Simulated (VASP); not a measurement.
# RbSnICl2 with AM05: from relaxation to properties, part 6 of 6

Aim: relax RbSnICl2, then compute properties on the relaxed cell. The cell is invented: it takes the structure of a Materials Project entry for RbSnBr3 (space group 1 there), with some of its atoms replaced by other elements, volume scaled by an estimate. It may not be a known or stable phase.

VASP 6.6.1; AM05; plane waves and PAW (I, Sn_d, Rb_sv, Cl); invented cell.

So far, gap on the k-mesh (eV): step 3 (full relaxation (AM05)) 2.07; step 7 (density of states (AM05)) 1.99; step 8 (dielectric tensor and Born charges (AM05)) 1.02.

## Step 9: Elastic constants (AM05) (continued)

Parts of OUTCAR (step 9):

```text
   ENCUT  =  500.0 eV  36.75 Ry    6.06 a.u.  10.33 11.39 10.34*2*pi/ulx,y,z

   NELECT =      44.0000    total number of electrons

 E-fermi :   1.3742

 k-point     1 :       0.0000    0.0000    0.0000
  band No.  band energies     occupation
    ...
     18      -1.3355      2.00000
     19      -1.3032      2.00000
     20      -0.8453      2.00000
     21      -0.3203      2.00000
     22      -0.3151      2.00000
     23       4.5385      0.00000
     24       6.2200      0.00000
     25       6.2565      0.00000
     26       6.4101      0.00000
     27       6.6115      0.00000
    ...

  Total        0.0063558      0.0112743      0.0011476      0.0013162      0.0136094     -0.0024525
  in kB        0.0507848      0.0900848      0.0091697      0.0105165      0.1087427     -0.0195962
  external PRESSURE =       0.0500131 kB  Pullay stress =       0.0000000 kB

 POSITION                                       TOTAL-FORCE (eV/Angst)
 -----------------------------------------------------------------------------------
      2.66886      5.93238      3.00322        -0.001119      0.006724      0.007482
      2.63493      2.81942      2.88989        -0.007987     -0.002005     -0.005267
      5.50953      0.77621      0.07734         0.002265      0.003703     -0.013166
      2.68898      2.71393      0.28102         0.000318     -0.005646      0.001843
      0.02869      2.64254      2.89344         0.006522     -0.002777      0.009107
 -----------------------------------------------------------------------------------
    total drift:                               -0.000525     -0.000602     -0.000218

  FREE ENERGIE OF THE ION-ELECTRON SYSTEM (eV)
  ---------------------------------------------------
  free  energy   TOTEN  =       -16.2187065864 eV

  energy  without entropy=      -16.2187065864  energy(sigma->0) =      -16.21870659

  SYMMETRIZED ELASTIC MODULI (kBar)
 Direction    XX          YY          ZZ          XY          YZ          ZX
 --------------------------------------------------------------------------------
 XX         446.3547     76.8618     79.9927      9.3971      3.5262     -0.4547
 YY          76.8618    407.0010     76.9020     -2.9298      3.2078     -0.1657
 ZZ          79.9927     76.9020    447.2581      4.1656      3.1593     -4.3252
 XY           9.3971     -2.9298      4.1656     57.1830      0.1341      2.9602
 YZ           3.5262      3.2078      3.1593      0.1341     57.2156      3.2033
 ZX          -0.4547     -0.1657     -4.3252      2.9602      3.2033     55.8329
 --------------------------------------------------------------------------------

 Eigenvectors and eigenvalues of the dynamical matrix
 ----------------------------------------------------

   1 f  =    4.323392 THz    27.164670 2PiTHz  144.212819 cm-1    17.880103 meV
             X         Y         Z           dx          dy          dz
      2.668863  5.932379  3.003222    -0.030096   -0.004659   -0.031914
      2.634934  2.819421  2.889894    -0.304310   -0.042648   -0.331739
      5.509526  0.776209  0.077344     0.002446    0.021951    0.002171
      2.688981  2.713931  0.281022     0.001336    0.014367    0.651487
      0.028692  2.642541  2.908440     0.605722    0.038491    0.007988

   2 f  =    3.904491 THz    24.532638 2PiTHz  130.239789 cm-1    16.147669 meV
             X         Y         Z           dx          dy          dz
      2.668863  5.932379  3.003222    -0.040486   -0.003270    0.035791
      2.634934  2.819421  2.889894    -0.338460   -0.013461    0.315521
      5.509526  0.776209  0.077344    -0.004361   -0.000690    0.006943
      2.688981  2.713931  0.281022     0.056158    0.018112   -0.599424
      0.028692  2.642541  2.908440     0.645698    0.013272   -0.053095

   3 f  =    2.860007 THz    17.969952 2PiTHz   95.399554 cm-1    11.828032 meV
             X         Y         Z           dx          dy          dz
      2.668863  5.932379  3.003222     0.076941   -0.011857    0.080535
[...]
2.688981  2.713931  0.281022    -0.188877    0.004547    0.156889
      0.028692  2.642541  2.908440    -0.230696   -0.014400    0.123484

  10 f  =    1.377380 THz     8.654332 2PiTHz   45.944439 cm-1     5.696382 meV
             X         Y         Z           dx          dy          dz
      2.668863  5.932379  3.003222    -0.276833   -0.423865   -0.296098
      2.634934  2.819421  2.889894     0.104123   -0.213119    0.120308
      5.509526  0.776209  0.077344     0.148057    0.719349    0.136706
      2.688981  2.713931  0.281022     0.100886    0.037411    0.025452
      0.028692  2.642541  2.908440     0.011430    0.030714    0.117986

  11 f  =    1.151288 THz     7.233757 2PiTHz   38.402840 cm-1     4.761343 meV
             X         Y         Z           dx          dy          dz
      2.668863  5.932379  3.003222    -0.388128    0.209063   -0.425561
      2.634934  2.819421  2.889894    -0.022027    0.121748   -0.025091
      5.509526  0.776209  0.077344     0.445690   -0.379099    0.480105
      2.688981  2.713931  0.281022     0.126061   -0.006883   -0.024552
      0.028692  2.642541  2.908440    -0.021155   -0.007453    0.136781

  12 f  =    1.006215 THz     6.322233 2PiTHz   33.563709 cm-1     4.161368 meV
             X         Y         Z           dx          dy          dz
      2.668863  5.932379  3.003222     0.480974   -0.004743   -0.450802
      2.634934  2.819421  2.889894     0.007696   -0.005354   -0.004909
      5.509526  0.776209  0.077344    -0.500632    0.007252    0.459775
      2.688981  2.713931  0.281022    -0.225285   -0.009253   -0.046137
      0.028692  2.642541  2.908440     0.047988    0.007632    0.218864

  13 f/i=    0.007773 THz     0.048839 2PiTHz    0.259278 cm-1     0.032146 meV
             X         Y         Z           dx          dy          dz
      2.668863  5.932379  3.003222    -0.129746    0.499190    0.226270
      2.634934  2.819421  2.889894    -0.125302    0.480451    0.217616
      5.509526  0.776209  0.077344    -0.106737    0.411212    0.181229
      2.688981  2.713931  0.281022    -0.067661    0.262332    0.119537
      0.028692  2.642541  2.908440    -0.068677    0.263530    0.117064

  14 f/i=    0.013460 THz     0.084575 2PiTHz    0.448993 cm-1     0.055668 meV
             X         Y         Z           dx          dy          dz
      2.668863  5.932379  3.003222     0.168956   -0.182136    0.509175
      2.634934  2.819421  2.889894     0.163330   -0.174239    0.484783
      5.509526  0.776209  0.077344     0.139293   -0.153182    0.410158
      2.688981  2.713931  0.281022     0.088933   -0.096067    0.267400
      0.028692  2.642541  2.908440     0.089812   -0.097311    0.264005

  15 f/i=    0.017670 THz     0.111023 2PiTHz    0.589403 cm-1     0.073077 meV
             X         Y         Z           dx          dy          dz
      2.668863  5.932379  3.003222     0.526308    0.183256   -0.109328
      2.634934  2.819421  2.889894     0.505626    0.176601   -0.104328
      5.509526  0.776209  0.077344     0.417312    0.152680   -0.087778
      2.688981  2.713931  0.281022     0.268900    0.096570   -0.057441
      0.028692  2.642541  2.908440     0.277648    0.097460   -0.055235

 ELASTIC MODULI CONTR FROM IONIC RELAXATION (kBar)
 Direction    XX          YY          ZZ          XY          YZ          ZX
 --------------------------------------------------------------------------------
 XX        -260.5129    -45.7914    -71.5366      7.4307      3.1358      1.6692
 YY         -45.7914    -27.7157    -46.3529      8.5689     10.0344      1.1942
 ZZ         -71.5366    -46.3529   -258.8702      3.1761      9.0814      5.2019
 XY           7.4307      8.5689      3.1761    -26.6040      0.0480      0.0389
 YZ           3.1358     10.0344      9.0814      0.0480    -26.1500      0.9671
 ZX           1.6692      1.1942      5.2019      0.0389      0.9671    -12.9631
 --------------------------------------------------------------------------------

 TOTAL ELASTIC MODULI (kBar)
 Direction    XX          YY          ZZ          XY          YZ          ZX
 --------------------------------------------------------------------------------
 XX         185.8419     31.0704      8.4561     16.8278      6.6620      1.2144
 YY          31.0704    379.2852     30.5491      5.6391     13.2422      1.0286
 ZZ           8.4561     30.5491    188.3880      7.3417     12.2407      0.8767
 XY          16.8278      5.6391      7.3417     30.5790      0.1822      2.9991
 YZ           6.6620     13.2422     12.2407      0.1822     31.0656      4.1704
 ZX           1.2144      1.0286      0.8767      2.9991      4.1704     42.8698
 --------------------------------------------------------------------------------

[... 5 parts as in an earlier step ...]

[... 11 further parts left out ...]
```

CONTCAR:

```
RbSnICl2
   1.00000000000000
     5.6648714335000001   -0.0845865051000000    0.0509770855000000
    -0.1164479863000000    6.2471443143999998    0.0573800655000000
    -0.0515115932000000   -0.2208488472000000    5.6650650365999997
  I               Sn              Rb              Cl
     1     1     1     2
Direct
     0.4958486203000021    0.9745628223000011    0.5157972470999965
     0.4794662075000033    0.4755166829000004    0.5009945316000000
     0.9754371653000007    0.1375808147000015    0.0034817219000018
     0.4841416124000020    0.4424240538999982    0.0407683808999977
     0.0187353976998712    0.4411457108062829    0.5061144965751108
```

The last energy, forces, stress and levels in OUTCAR belong to the last displaced cell, not to the cell of POSCAR.

This step gave:

| Property | Result |
| --- | --- |
| irreducible k points | 26 |
| pressure of the cell | 0.004898 GPa |
| largest force of the cell | 0.009561 eV/Å |
| mechanically stable | yes |
| bulk modulus (Voigt) | 9.930 GPa |
| shear modulus (Voigt) | 6.647 GPa |
| bulk modulus (Hill) | 8.951 GPa |
| shear modulus (Hill) | 5.544 GPa |
| Young's modulus | 13.78 GPa |
| Poisson's ratio | 0.2433 |

Elastic constants with relaxed ions, Voigt order xx yy zz yz xz xy (GPa):

```
18.58  3.11  0.85  0.67  0.12  1.68
 3.11 37.93  3.05  1.32  0.10  0.56
 0.85  3.05 18.84  1.22  0.09  0.73
 0.67  1.32  1.22  3.11  0.42  0.02
 0.12  0.10  0.09  0.42  4.29  0.30
 1.68  0.56  0.73  0.02  0.30  3.06
```

Elastic constants with clamped ions, Voigt order xx yy zz yz xz xy (GPa):

```
44.64  7.69  8.00  0.35 -0.05  0.94
 7.69 40.70  7.69  0.32 -0.02 -0.29
 8.00  7.69 44.73  0.32 -0.43  0.42
 0.35  0.32  0.32  5.72  0.32  0.01
-0.05 -0.02 -0.43  0.32  5.58  0.30
 0.94 -0.29  0.42  0.01  0.30  5.72
```

Transverse limit, no LO-TO splitting. The modes at Γ (shares of kinetic energy by element, %):

| mode | frequency (cm⁻¹) | I % | Sn % | Rb % | Cl % |
| --- | --- | --- | --- | --- | --- |
| 1 | -0.6 | 32 | 30 | 21 | 17 |
| 2 | -0.4 | 32 | 29 | 21 | 18 |
| 3 | -0.3 | 32 | 29 | 21 | 18 |
| 4 | 33.6 | 43 | 0 | 46 | 10 |
| 5 | 38.4 | 38 | 2 | 57 | 4 |
| 6 | 45.9 | 34 | 7 | 56 | 3 |
| 7 | 57.1 | 21 | 40 | 26 | 13 |
| 8 | 58.5 | 18 | 35 | 32 | 14 |
| 9 | 70.7 | 0 | 0 | 0 | 99 |
| 10 | 72.8 | 43 | 30 | 6 | 21 |
| 11 | 79.3 | 3 | 9 | 7 | 81 |
| 12 | 88.7 | 1 | 34 | 3 | 62 |
| 13 | 95.4 | 1 | 12 | 3 | 83 |
| 14 | 130.2 | 0 | 21 | 0 | 78 |
| 15 | 144.2 | 0 | 20 | 0 | 79 |

Displacements in mode 4 (33.6 cm⁻¹), the largest set to 1:
```
I1   0.79 -0.01 -0.74
Sn2  0.01 -0.01 -0.01
Rb3 -1.00  0.01  0.92
Cl4 -0.70 -0.03 -0.14
Cl5  0.15  0.02  0.68
```

Displacements in mode 7 (57.1 cm⁻¹), the largest set to 1:
```
I1   0.71  0.00 -0.48
Sn2 -1.00 -0.02  0.69
Rb3  0.96  0.05 -0.65
Cl4 -0.67  0.02  0.55
Cl5 -0.81 -0.05  0.44
```

B/G is 1.61, which by Pugh's rule of thumb (1.75) points to a brittle solid. With the density of 3.33 g/cm³ the Hill moduli give sound speeds of 2.22 km/s (longitudinal) and 1.29 km/s (transverse), and from their mean a Debye temperature of 125 K.

## Step 10: Outcome

```
relaxed volume                                             : 40.10 Å³/atom
relaxed conventional cell a, b, c                          : 5.666, 5.670, 6.248 Å; angles 88.3, 88.1, 90.0°
space group after relaxing, within 0.02 Å                  : P1 (No. 1)
band gap                                                   : 1.04 eV, direct
gap among the points of the DOS mesh alone, an upper bound : 1.99 eV
bulk modulus (Hill)                                        : 8.95 GPa
shear modulus (Hill)                                       : 5.54 GPa
Debye temperature from the elastic constants               : 125 K
highest zone-centre mode                                   : 144 cm⁻¹
```

With AM05, RbSnICl2 relaxes to 40.10 Å³/atom in space group P1 and has a direct gap of 1.04 eV. Band structure (AM05): On this path the gap is direct, 1.04 eV, with the valence top at L and the conduction bottom at L. Dielectric tensor and Born charges (AM05): The principal values of the electronic dielectric tensor with local fields are 4.59, 4.68 and 16.07. Dielectric tensor and Born charges (AM05): Mean Born effective charge: I1 -3.11, Sn2 4.56, Rb3 1.46, Cl4 -1.45 e. Elastic constants (AM05): The highest mode in this list at Γ, 144.2 cm⁻¹, is mostly motion of Cl (79 % of the kinetic energy). Spin-orbit coupling is left out, and with elements this heavy it would split and shift bands near the edges, and it can change the kind of a small gap. Modes at Γ alone can't show that the crystal is stable at other wave vectors, and the LO-TO splitting is not included. No search among competing phases was made. All values are for a static lattice at zero temperature.

Measured cost of this study's runs, whether or not they are used above (VASP, AM05, RbSnICl2, 5 atoms), all on 2 MPI ranks of AMD EPYC 9R14 (Zen 4), shared host:

| run | k-mesh | cutoff | runs | wall time |
| --- | --- | --- | --- | --- |
| cell relaxation | 4×3×4 | 400 eV | 2 | 48 s to 9.8 min each |
| SCF | 4×3×4 | 400 eV | 1 | 47 s |
| SCF and bands | 4×3×4 | 400 eV | 1 | 3.2 min |
| SCF and DOS | 5×5×5 | 400 eV | 1 | 2.2 min |
| dielectric response | 4×4×4 | 400 eV | 1 | 23 min |
| finite displacements and strains | 4×3×4 | 500 eV | 1 | 25 min |

[Lines on the potential files, build, host, timing and source positions are cut from VASP's logs without a mark.]

[Logs are printed without paths, hosts, clocks, repeated set-up lines and the standing remarks that a program may print on its own settings, such as how far it seeks lower states.]

[Hosts, paths, dates, database ids (printed as entryN), source tags and the programs' standing remarks are cut or masked in the printed files.]

[A measured line is paired with the nearest computed mode of its activity, which favours agreement.]

[In band tables of VASP the shares of atoms and orbitals are scaled to a sum of 1 inside the atoms' spheres.]
